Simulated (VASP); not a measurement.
**A VASP study of MoS2 (PBE): structure first, properties next**

What structure and properties does PBE give MoS2, and how near are they to the measured ones? The steps: relaxing cell and atoms (PBE), second relaxation, density, ELF and potential (PBE), bands along the symmetry lines (PBE), density of states (PBE), zone-centre phonons (PBE), elastic tensor by finite strains (PBE), dielectric tensor and Born charges (PBE), optical spectrum (PBE), core-level energies (PBE) and band structure (PBE + SOC). The start is a cell from a database of measured crystal structures.

Main program and level: VASP 6.6.1; PBE; plane waves and PAW (Mo_sv, S), in the first sound run; inputs show where later runs differ.

The experiments to compare with:

“Pressure coefficients for direct optical transitions in MoS2, MoSe2, WS2, and WSe2 crystals and semiconductor to metal transitions” (2016, pmc:4877596) quotes from earlier work for MoS2, 2H (literature value): lattice constant c (c, literature experiment) 12.32 Å [literature value; a second literature value of 12.30 is listed beside it].

For MoS2, 2H hexagonal (bulk 2H-MoS2, 300 K), “A Comprehensive Multiphonon Spectral Analysis in MoS2” (2014, arxiv:1408.6748) quotes earlier work: Raman mode (E1g(Gamma)) 286 cm⁻¹; Raman mode (A1g(Gamma)) 408 cm⁻¹; infrared mode (E1u(Gamma)) 384 cm⁻¹ [Polar mode; TO or LO not stated]; infrared mode (A2u(Gamma)) 470 cm⁻¹ [Polar mode; TO or LO not stated].

For MoS2, 2H (exfoliated bulk crystal; literature density and refractive index used), “Tuning thermal conductivity in molybdenum disulfide by electrochemical intercalation” (2016, pmc:5078741) gives, by picosecond interferometry: elastic constant C33 (C33) 52 GPa.

Most raw output is cut from this account.

The database entry behind the starting cell differs from later determinations by our own check (about 0.3 % long), so it need not match the best structure at ambient conditions.

## (1) The structure

Before any relaxation, the start is as follows. The structure is hexagonal, space group P6_3/mmc (No. 194). Conventional cell: a = 3.169 Å, b = 3.169 Å, c = 12.324 Å, α = 90.00°, β = 90.00°, γ = 120.00°. Mo has 6 S at 2.41 Å nearest. Nearest to S lie 3 Mo at 2.41 Å. Farther neighbours and most contacts between anions are not listed.

## (2) Relaxing cell and atoms (PBE)

Properties are meant for the cell that this level of theory prefers, so cell and atoms are relaxed first (ISIF = 3) until forces and stress are small; EDIFFG sets the threshold. PBE, the usual starting point, adds the gradient of the density.

Contents of INCAR:

```
SYSTEM = MoS2
PREC = Accurate
ENCUT = 400
EDIFF = 1E-06
NELM = 100
ISMEAR = 0
SIGMA = 0.05
LREAL = .FALSE.
ALGO = Normal
GGA = PE
NBANDS = 32
LORBIT = 11
LWAVE = .FALSE.
LCHARG = .FALSE.
KPAR = 4
IBRION = 2
NSW = 60
ISIF = 3
EDIFFG = -0.01
```

Contents of POSCAR:

```
MoS2
1.0
    3.1690000000      0.0000000000      0.0000000000
   -1.5845000000      2.7444345046      0.0000000000
    0.0000000000      0.0000000000     12.3240000000
Mo S
2 4
Direct
    0.3333333333      0.6666666667      0.2500000000
    0.6666666667      0.3333333333      0.7500000000
    0.3333333333      0.6666666667      0.6230000000
    0.6666666667      0.3333333333      0.1230000000
    0.3333333333      0.6666666667      0.8770000000
    0.6666666667      0.3333333333      0.3770000000
```

Contents of KPOINTS:

```
Automatic mesh
0
Gamma
7 7 2
0 0 0
```

PAW data sets: Mo_sv and S (PBE family, release 64).

Launch:

```sh
mpirun -np 4 vasp_std
```

It took 79 s on 4 MPI ranks of AMD EPYC 9R45, shared host; peak memory 0.79 GiB.

The gap is read on the k-mesh alone, so it is an upper bound where the band edges lie off the mesh. The bonds form layers, held to each other by dispersion, which PBE lacks, so the spacing between them is unreliable. After so large a change of volume the plane waves of the start cell no longer fit, so the final stress carries a basis-set error. The run keeps the 24 symmetry operations of its start, so it cannot find a distortion of lower symmetry.

Relaxation path:

```csv
step,energy less that of the first step (eV),largest force (eV/Å),pressure (GPa),volume (Å³)
1,0.0000,0.0760,1.57,107.18
2,-0.0016,0.4128,-1.76,109.92
3,-0.0074,0.2578,-0.20,108.63
4,-0.0174,0.1543,-0.18,109.45
5,-0.0237,0.1128,0.02,111.58
6,-0.0247,0.0421,-0.04,111.01
7,-0.0312,0.0301,-0.06,111.49
8,-0.0458,0.0029,-0.12,112.93
9,-0.0570,0.0553,-0.01,115.76
10,-0.0571,0.0589,0.01,115.93
11,-0.0578,0.0127,0.24,116.35
12,-0.0578,0.0239,0.28,116.41
13,-0.0579,0.0047,-0.22,117.36
14,-0.0581,0.0082,0.01,116.93
15,-0.0581,0.0124,-0.06,116.96
16,-0.0581,0.0083,-0.05,116.95
```

```csv
"conventional cell, symmetrised",before,after,change
a (Å),3.169,3.183,+0.4 %
b (Å),3.169,3.183,+0.4 %
c (Å),12.324,13.332,+8.2 %
volume (Å³/atom),17.86,19.49,+9.1 %
```

The atoms that moved most (Å, as changes of fractional coordinates times the final cell):

```csv
atom,dx,dy,dz,length
S4,0.000,0.000,0.131,0.131
S3,0.000,0.000,0.131,0.131
S6,0.000,0.000,-0.131,0.131
S5,0.000,0.000,-0.131,0.131
```

Final coordinates:

```cif
data_structure
_symmetry_space_group_name_H-M 'P 1'
_symmetry_Int_Tables_number 1
_cell_length_a 3.1827
_cell_length_b 3.1827
_cell_length_c 13.3316
_cell_angle_alpha 90.000
_cell_angle_beta 90.000
_cell_angle_gamma 120.000
_cell_volume 116.95
loop_
_atom_site_label
_atom_site_type_symbol
_atom_site_fract_x
_atom_site_fract_y
_atom_site_fract_z
_atom_site_occupancy
Mo1 Mo 0.33333 0.66667 0.25000 1
Mo2 Mo 0.66667 0.33333 0.75000 1
S3 S 0.33333 0.66667 0.63282 1
S4 S 0.66667 0.33333 0.13282 1
S5 S 0.33333 0.66667 0.86718 1
S6 S 0.66667 0.33333 0.36718 1
```

This step gave:

```
electrons                       : 52
bands                           : 32
irreducible k-points            : 16
symmetry operations             : 24
free energy (TOTEN)             : -43.65 eV
Fermi energy                    : 6.549 eV
pressure                        : -0.05334 GPa
metallic                        : no
valence top at k                : 0, 0, 0
conduction bottom at k          : 0.1429, 0.1429, 0
least direct gap at k           : 0.2857, 0.2857, 0
SCF cycles over all ionic steps : 135
gap on the k-mesh               : 1.336 eV
least direct gap on the k-mesh  : 2.087 eV
```

It ends with a largest force of 0.008 eV/Å and a pressure of -0.05 GPa. The volume lies +9.1 % from that of the database's start.

## (3) Second relaxation

A relaxation keeps the plane waves of the cell it began with, so it is repeated from the new cell, on a basis made for it.

INCAR is that of step 2.

Contents of POSCAR:

```
MoS2
1.0
    3.1827360412      0.0000000000      0.0000000000
   -1.5913680206      2.7563302652      0.0000000000
    0.0000000000      0.0000000000     13.3316060541
Mo S
2 4
Direct
    0.3333333333      0.6666666667      0.2500000000
    0.6666666667      0.3333333333      0.7500000000
    0.3333333333      0.6666666667      0.6328248325
    0.6666666667      0.3333333333      0.1328248325
    0.3333333333      0.6666666667      0.8671751675
    0.6666666667      0.3333333333      0.3671751675
```

KPOINTS is that of step 2.

Launch:

```sh
mpirun -np 4 vasp_std
```

Elapsed: 1.7 min, on 4 MPI ranks; peak memory 0.85 GiB; 6.9 min of CPU time.

Relaxation path (22 of 23):

```csv
step,energy less that of the first step (eV),largest force (eV/Å),pressure (GPa),volume (Å³)
1,0.0000,0.0090,0.03,116.95
2,-0.0001,0.0216,0.00,117.02
3,-0.0001,0.0443,-0.08,117.14
4,-0.0001,0.0438,-0.08,117.14
5,-0.0002,0.0428,-0.06,117.17
6,-0.0003,0.0413,-0.02,117.22
7,-0.0004,0.0384,0.07,117.31
8,-0.0005,0.0284,0.09,117.37
9,-0.0008,0.0011,0.15,117.53
10,-0.0006,0.0610,0.28,117.86
11,-0.0008,0.0176,0.19,117.62
13,-0.0010,0.0008,-0.03,117.96
14,-0.0010,0.0059,-0.05,117.99
15,-0.0011,0.0217,-0.07,118.08
16,-0.0011,0.0282,-0.09,118.12
17,-0.0012,0.0229,-0.04,118.12
18,-0.0012,0.0107,0.08,118.10
19,-0.0012,0.0080,0.08,118.14
20,-0.0013,0.0005,0.09,118.25
21,-0.0014,0.0152,0.11,118.47
22,-0.0014,0.0047,0.03,118.59
23,-0.0014,0.0027,-0.03,118.67
```

```csv
"conventional cell, symmetrised",before,after,change
a (Å),3.183,3.183,+0.0 %
b (Å),3.183,3.183,+0.0 %
c (Å),13.332,13.525,+1.5 %
volume (Å³/atom),19.49,19.78,+1.5 %
```

The atoms that moved most (Å, as changes of fractional coordinates times the final cell):

```csv
atom,dx,dy,dz,length
S4,0.000,0.000,0.023,0.023
S3,0.000,0.000,0.023,0.023
S6,0.000,0.000,-0.023,0.023
S5,0.000,0.000,-0.023,0.023
```

Final coordinates:

```
Mo S
1.0
     3.18300    0.00000    0.00000
    -1.59150    2.75656    0.00000
     0.00000    0.00000   13.52525
Mo S
2 4
Direct
  0.33333 0.66667 0.25000
  0.66667 0.33333 0.75000
  0.33333 0.66667 0.63451
  0.66667 0.33333 0.13451
  0.33333 0.66667 0.86549
  0.66667 0.33333 0.36549
```

Numbers from this step:

* free energy (TOTEN): -43.68 eV
* Fermi energy: 6.269 eV
* pressure: -0.03443 GPa
* SCF cycles over all ionic steps: 157
* gap on the k-mesh: 1.390 eV
* least direct gap on the k-mesh: 2.096 eV

It ends with a largest force of 0.003 eV/Å and a pressure of -0.03 GPa.

## (4) Density, ELF and potential (PBE)

A single point on the relaxed cell gives a clean self-consistent state, with density, ELF and potential written out.

INCAR, as its differences from that of step 3:

```diff
@@ -13,7 +13,5 @@
 LWAVE = .FALSE.
-LCHARG = .FALSE.
-KPAR = 4
-IBRION = 2
-NSW = 60
-ISIF = 3
-EDIFFG = -0.01
+LCHARG = .TRUE.
+ISIF = 2
+LELF = .TRUE.
+LVHAR = .TRUE.
```

Contents of POSCAR:

```
MoS2
1.0
    3.1830027894      0.0000000000      0.0000000000
   -1.5915013947      2.7565612759      0.0000000000
    0.0000000000      0.0000000000     13.5252523405
Mo S
2 4
Direct
    0.3333333333      0.6666666667      0.2500000000
    0.6666666667      0.3333333333      0.7500000000
    0.3333333333      0.6666666667      0.6345095549
    0.6666666667      0.3333333333      0.1345095549
    0.3333333333      0.6666666667      0.8654904451
    0.6666666667      0.3333333333      0.3654904451
```

KPOINTS is that of step 3.

Launch:

```sh
mpirun -np 4 vasp_std
```

It took 11 s on 4 MPI ranks; peak memory 0.48 GiB.

This step gave:

```yaml
scf_cycles: 16
free_energy_toten: -43.69 eV
fermi_energy: 6.272 eV
pressure: -0.01581 GPa
gap_on_the_k_mesh: 1.389 eV
```

Valence electrons inside each PAW sphere by angular momentum. Sphere charges, by row:

```csv
atom,s (e),p (e),d (e),tot (e)
Mo1,2.289,6.218,3.93,12.44
Mo2,2.289,6.218,3.93,12.44
S3,1.364,2.336,0,3.7
S4,1.364,2.336,0,3.7
S5,1.364,2.336,0,3.7
S6,1.364,2.336,0,3.7
```

Valence density in the ac plane at fractional y = 0.333, with atoms of Mo and S within 0.2 Å of it. It is the smooth field of the valence electrons, not physical close to the nuclei.

Ten steps, logarithmic in the rise over the least value, from '0' (0.0 e/Å³) to '9' (7.0 e/Å³), each cell a mean:
```
0000000000000000
2222221110000011
3444433221111223
4444444333333333
4333334567777654
4333335789999975
4333334689999875
4444444445665544
4444443332222233
3333332211111122
1111111000000001
0000000000000000
0000000111221110
2100112344555432
3221234555555554
4322334565445655
4333334455555544
4455544333333333
4444444334444333
4333334555555554
4322234565325655
3211223455555554
1000011233444322
0000000000111000
```
Columns run along a (3.2 Å), rows up along c (13.5 Å). Atoms in or near the plane, at fractional coordinates: Mo at (0.67, 0.75), S at (0.67, 0.13), S at (0.67, 0.37).

ELF in the ac plane at fractional y = 0.333, with atoms of Mo and S within 0.2 Å of it. It is the smooth field of the valence electrons, not physical close to the nuclei.

Ten even steps from '_' (0.01) to '@' (0.94), each cell a mean:
```
....::::::..____________________
++**####**++==::..__________..--
####%%%%%%##**==::........::--++
############**==--::::::::::--++
--++++++++==--::--++****++==--::
::::::--::..--**####++==**##**==
::::------::::==**##****####++--
++********++==--::--====--::::--
####%%%%####**++--::......::==**
**##%%%%####++--::..______..--++
--++****++==::..______________::
________________________________
..__________::--++**######**==::
++::____..==##%%@@@@@@@@@@@@@@##
##==....::**%%@@%%%%######%%@@%%
##==::..--**%%%%%%**====++##%%%%
--::......--++**##############++
::::------::::::::::::::::::::..
::::::::::::::--============--::
++::....::==**%%%%##****##%%%%##
##==::..--**%%%%%%**==--++##%%%%
**--..__::++%%@@@@@@@@@@@@@@@@%%
--..______::++%%@@@@@@@@@@@@%%**
______________..::--====----..__
```
Columns run along a (3.2 Å), rows up along c (13.5 Å). Atoms in or near the plane, at fractional coordinates: Mo at (0.67, 0.75), S at (0.67, 0.13), S at (0.67, 0.37).

Electrostatic potential energy in the ac plane at fractional y = 0.333, with atoms of Mo and S within 0.2 Å of it. With pseudopotentials it is smooth inside the atoms' cores, unlike the true potential.

Values in eV, 24 rows by 16 columns, each cell a mean:
```
  5   5   5   4   5   5   5   5   5   5   5   5   5   5   5   5
  3   2   2   2   2   2   3   4   4   4   4   4   4   4   4   3
 -1  -3  -5  -6  -4  -2   0   2   3   3   3   3   3   3   2   1
 -3  -4  -6  -7  -5  -3  -2  -1  -1  -2  -3  -3  -2  -1  -1  -1
 -3  -2  -1  -1  -2  -3  -6 -15 -25 -33 -38 -39 -35 -28 -18  -8
-10  -2  -1   0  -1  -6 -21 -39 -53 -63 -67 -68 -65 -57 -44 -27
 -7  -2   0   0  -1  -5 -16 -33 -47 -56 -61 -62 -58 -50 -38 -22
 -2  -2  -2  -3  -2  -2  -3  -7 -12 -18 -22 -22 -20 -14  -8  -4
 -3  -5  -7  -8  -6  -4  -1   0   1   1   1   1   1   1   1  -1
  0  -1  -3  -3  -2  -1   1   2   3   4   4   4   4   3   3   2
  4   3   3   3   3   4   4   4   4   5   5   5   5   5   4   4
  5   5   5   5   5   5   5   5   5   5   5   5   5   5   5   5
  5   5   5   5   5   5   5   4   4   4   4   4   4   4   4   4
  3   4   4   4   4   3   2  -1  -5 -11 -16 -16 -13  -6  -2   1
 -1   2   3   3   2   0  -4 -20 -48 -67 -73 -73 -69 -56 -28  -7
 -2   0   1   1   1  -2  -6 -22 -52 -71 -74 -74 -73 -61 -32  -9
 -3  -4  -6  -6  -5  -4  -3  -5 -10 -17 -23 -24 -20 -12  -6  -3
-10 -17 -21 -22 -19 -13  -7  -3  -1  -1   0   0   0  -1  -2  -4
 -7 -12 -16 -17 -14 -10  -5  -3  -2  -2  -2  -2  -2  -2  -2  -3
 -2  -2  -2  -2  -2  -2  -4  -9 -22 -38 -47 -48 -42 -27 -12  -5
 -2   1   2   2   1  -1  -6 -27 -60 -76 -76 -76 -76 -70 -38 -10
  0   2   3   3   3   1  -2 -11 -30 -48 -58 -59 -52 -37 -16  -4
  4   4   4   4   4   4   3   2   1  -1  -3  -3  -2   0   2   3
  5   5   5   5   5   5   5   5   5   5   5   5   5   5   5   5
```
Columns run along a (3.2 Å; values clipped at the 3rd and 97th percentile), rows up along c (13.5 Å). Atoms in or near the plane, at fractional coordinates: Mo at (0.67, 0.75), S at (0.67, 0.13), S at (0.67, 0.37).

In this run the pressure is -0.02 GPa, small enough to go on.

## (5) Bands along the symmetry lines (PBE)

Levels along the symmetry lines show where the bands peak and cross; KPOINTS_OPT computes them in the converged potential.

Contents of INCAR:

```
SYSTEM = MoS2
PREC = Accurate
ENCUT = 400
EDIFF = 1E-06
NELM = 100
ISMEAR = 0
SIGMA = 0.05
LREAL = .FALSE.
ALGO = Normal
GGA = PE
NBANDS = 42
LORBIT = 11
LWAVE = .FALSE.
LCHARG = .FALSE.
KPAR = 4
```

POSCAR is that of step 4.

KPOINTS is that of step 4.

Contents of KPOINTS_OPT:

```
Line mode
16
Line-mode
Reciprocal
  0.00000000   0.00000000   0.00000000 GAMMA
  0.50000000   0.00000000   0.00000000 M

  0.50000000   0.00000000   0.00000000 M
  0.33333333   0.33333333   0.00000000 K

  0.33333333   0.33333333   0.00000000 K
  0.00000000   0.00000000   0.00000000 GAMMA

  0.00000000   0.00000000   0.00000000 GAMMA
  0.00000000   0.00000000   0.50000000 A

  0.00000000   0.00000000   0.50000000 A
  0.50000000   0.00000000   0.50000000 L

  0.50000000   0.00000000   0.50000000 L
  0.33333333   0.33333333   0.50000000 H

  0.33333333   0.33333333   0.50000000 H
  0.00000000   0.00000000   0.50000000 A

  0.50000000   0.00000000   0.50000000 L
  0.50000000   0.00000000   0.00000000 M

  0.33333333   0.33333333   0.00000000 K
  0.33333333   0.33333333   0.50000000 H
```

Launch:

```sh
mpirun -np 4 vasp_std
```

Elapsed: 60 s, on 4 MPI ranks; peak memory 0.99 GiB.

Spin-orbit coupling is off here; it would split degenerate levels.

This step gave:

```
bands                             : 42
Fermi energy                      : 6.186 eV
pressure                          : -0.01556 GPa
least gap on mesh and path        : 1.279 eV
least direct gap on mesh and path : 1.657 eV
conduction bottom at k            : 0.3333, 0.3333, 0
least direct gap at k             : 0.3333, 0.3333, 0
```

Electronic bands along the path, in eV, zero at the valence-band top; v1 is the highest filled band, c1 the lowest empty one:

```csv
point,v4,v3,v2,v1,c1,c2,c3,c4
Γ,-1.89,-1.51,-0.70,0.00,2.36,2.36,2.37,2.37
0.53 of the way,-1.97,-1.57,-1.23,-1.15,1.56,1.90,1.95,2.11
M,-1.39,-1.34,-1.04,-1.01,1.85,1.86,2.30,2.43
0.53 of the way,-2.37,-2.21,-0.72,-0.66,1.68,1.73,2.65,2.71
K,-2.53,-2.53,-0.44,-0.38,1.28,1.28,2.44,2.90
0.47 of the way,-1.56,-1.41,-1.20,-1.19,1.31,1.77,2.04,2.19
Γ,-1.89,-1.51,-0.70,0.00,2.36,2.36,2.37,2.37
0.53 of the way,-1.89,-1.80,-0.49,-0.07,2.37,2.37,2.37,2.37
A,-1.89,-1.89,-0.24,-0.24,2.37,2.37,2.37,2.37
0.53 of the way,-1.80,-1.80,-1.18,-1.18,1.80,1.80,1.92,1.92
L,-1.37,-1.37,-1.02,-1.02,1.85,1.85,2.37,2.37
0.47 of the way,-2.28,-2.28,-0.73,-0.73,1.77,1.77,2.59,2.59
H,-2.56,-2.56,-0.41,-0.41,1.28,1.28,2.66,2.66
0.53 of the way,-1.41,-1.41,-1.12,-1.12,1.55,1.55,2.04,2.04
A,-1.89,-1.89,-0.24,-0.24,2.37,2.37,2.37,2.37
jump to L,-1.37,-1.37,-1.02,-1.02,1.85,1.85,2.37,2.37
0.47 of the way,-1.39,-1.35,-1.03,-1.01,1.85,1.86,2.32,2.41
M,-1.39,-1.34,-1.04,-1.01,1.85,1.86,2.30,2.43
jump to K,-2.53,-2.53,-0.44,-0.38,1.28,1.28,2.44,2.90
0.53 of the way,-2.54,-2.54,-0.43,-0.39,1.28,1.28,2.51,2.82
H,-2.56,-2.56,-0.41,-0.41,1.28,1.28,2.66,2.66
```

Of the projections kept (Mo, S), the largest for each band there; the rest of the weight can lie on other orbitals:

```csv
point,v4,v3,v2,v1,c1,c2,c3,c4
Γ,Mo 0.62,S 0.95,Mo 0.84,Mo 0.75,Mo 0.50,Mo 0.50,S 0.51,S 0.51
M,S 0.83,S 0.83,Mo 0.68,Mo 0.71,Mo 0.96,Mo 0.96,Mo 0.92,Mo 0.91
K,S 0.63,S 0.63,Mo 0.85,Mo 0.84,Mo 0.92,Mo 0.92,Mo 0.79,Mo 0.76
Γ,Mo 0.62,S 0.95,Mo 0.84,Mo 0.75,Mo 0.50,Mo 0.50,S 0.51,S 0.51
A,Mo 0.62,Mo 0.62,Mo 0.74,Mo 0.74,S 0.51,S 0.51,S 0.51,S 0.51
L,S 0.83,S 0.83,Mo 0.69,Mo 0.69,Mo 0.96,Mo 0.96,Mo 0.91,Mo 0.91
```

The path lowers the gap by 0.11 eV against the mesh alone, so a band edge lies off the mesh.

## (6) Density of states (PBE)

A density of states needs more k-points than a total energy; ISMEAR = -5 takes tetrahedra, and LORBIT projects the states on the PAW spheres. The mesh is finer than in the run before.

INCAR, as its differences from that of step 5:

```diff
@@ -5,3 +5,3 @@
 NELM = 100
-ISMEAR = 0
+ISMEAR = -5
 SIGMA = 0.05
@@ -15 +15,2 @@
 KPAR = 4
+NEDOS = 2001
```

POSCAR is that of step 5.

Contents of KPOINTS:

```
Automatic mesh
0
Gamma
10 10 2
0 0 0
```

Launch:

```sh
mpirun -np 4 vasp_std
```

The job ended after 21 s (4 MPI ranks; peak memory 0.91 GiB).

Numbers from this step:

- irreducible k-points: 28
- Fermi energy: 6.003 eV
- pressure: -0.01503 GPa
- conduction bottom at k: 0.2, 0.2, 0
- least direct gap at k: 0.3, 0.3, 0
- gap on the k-mesh: 1.38 eV
- least direct gap on the k-mesh: 1.894 eV

The density of states has structure finer than the step of the table below, so its rows give means over 0.5 eV, whole bins alone (the curve runs from -12.0 to 2.59 eV). Peaks (eV: height): total -5.64: 9.49, -4.21: 13.1, -3.54: 15.7, -2.19: 11.2, -1.17: 13.0, 1.84: 18.2, 2.16: 12.2; Mo d -5.64: 1.90, -3.54: 5.08, -2.27: 2.39, -1.17: 7.03, 1.84: 12.7, 2.16: 6.67; S p -5.64: 2.92, -4.21: 4.25, -3.54: 5.55, -2.19: 4.67, -1.60: 2.68, -1.17: 2.28, 2.16: 2.50.

States under -12.0 eV and over 2.6 eV are left out. Table of density of states by energy, zero at the valence-band top; means over each step; values in states/eV/cell:

```csv
energy (eV),total,Mo d,S p
-6.5,0,0,0
-6.0,2.23,0.331,0.676
-5.5,7.22,1.59,2.21
-5.0,2.81,0.564,0.977
-4.5,4.18,0.878,1.33
-4.0,5.79,1.13,1.89
-3.5,7.16,2.23,2.49
-3.0,3.72,1.10,1.27
-2.5,5.24,1.49,1.92
-2.0,6.28,1.07,2.74
-1.5,3.89,0.514,1.79
-1.0,6.15,3.25,1.07
-0.5,1.76,1.02,0.278
0.0,0.0891,0.0491,0.0168
0.5,0,0,0
1.0,0,0,0
1.5,3.58,2.17,0.483
2.0,9.22,5.53,1.58
```

The gap on this mesh is 1.38 eV, over the 1.28 eV of the band run, since this mesh misses a band edge. In the top eV of the valence band the largest shares in the PAW spheres are Mo d 56 % and S p 16 %. The rest lies in smaller channels or between the spheres.

(Part 1 of 2 ends here.)

[Lines on the potential files, build, host, timing and source positions are cut from VASP's logs without a mark.]

[Logs are printed without paths, hosts, clocks, repeated set-up lines and the standing remarks that a program may print on its own settings, such as how far it seeks lower states.]

[Hosts, paths, dates, database ids (printed as entryN), source tags and the programs' standing remarks are cut or masked in the printed files.]

[A measured line is paired with the nearest computed mode of its activity, which favours agreement.]

[In band tables of VASP the shares of atoms and orbitals are scaled to a sum of 1 inside the atoms' spheres.]
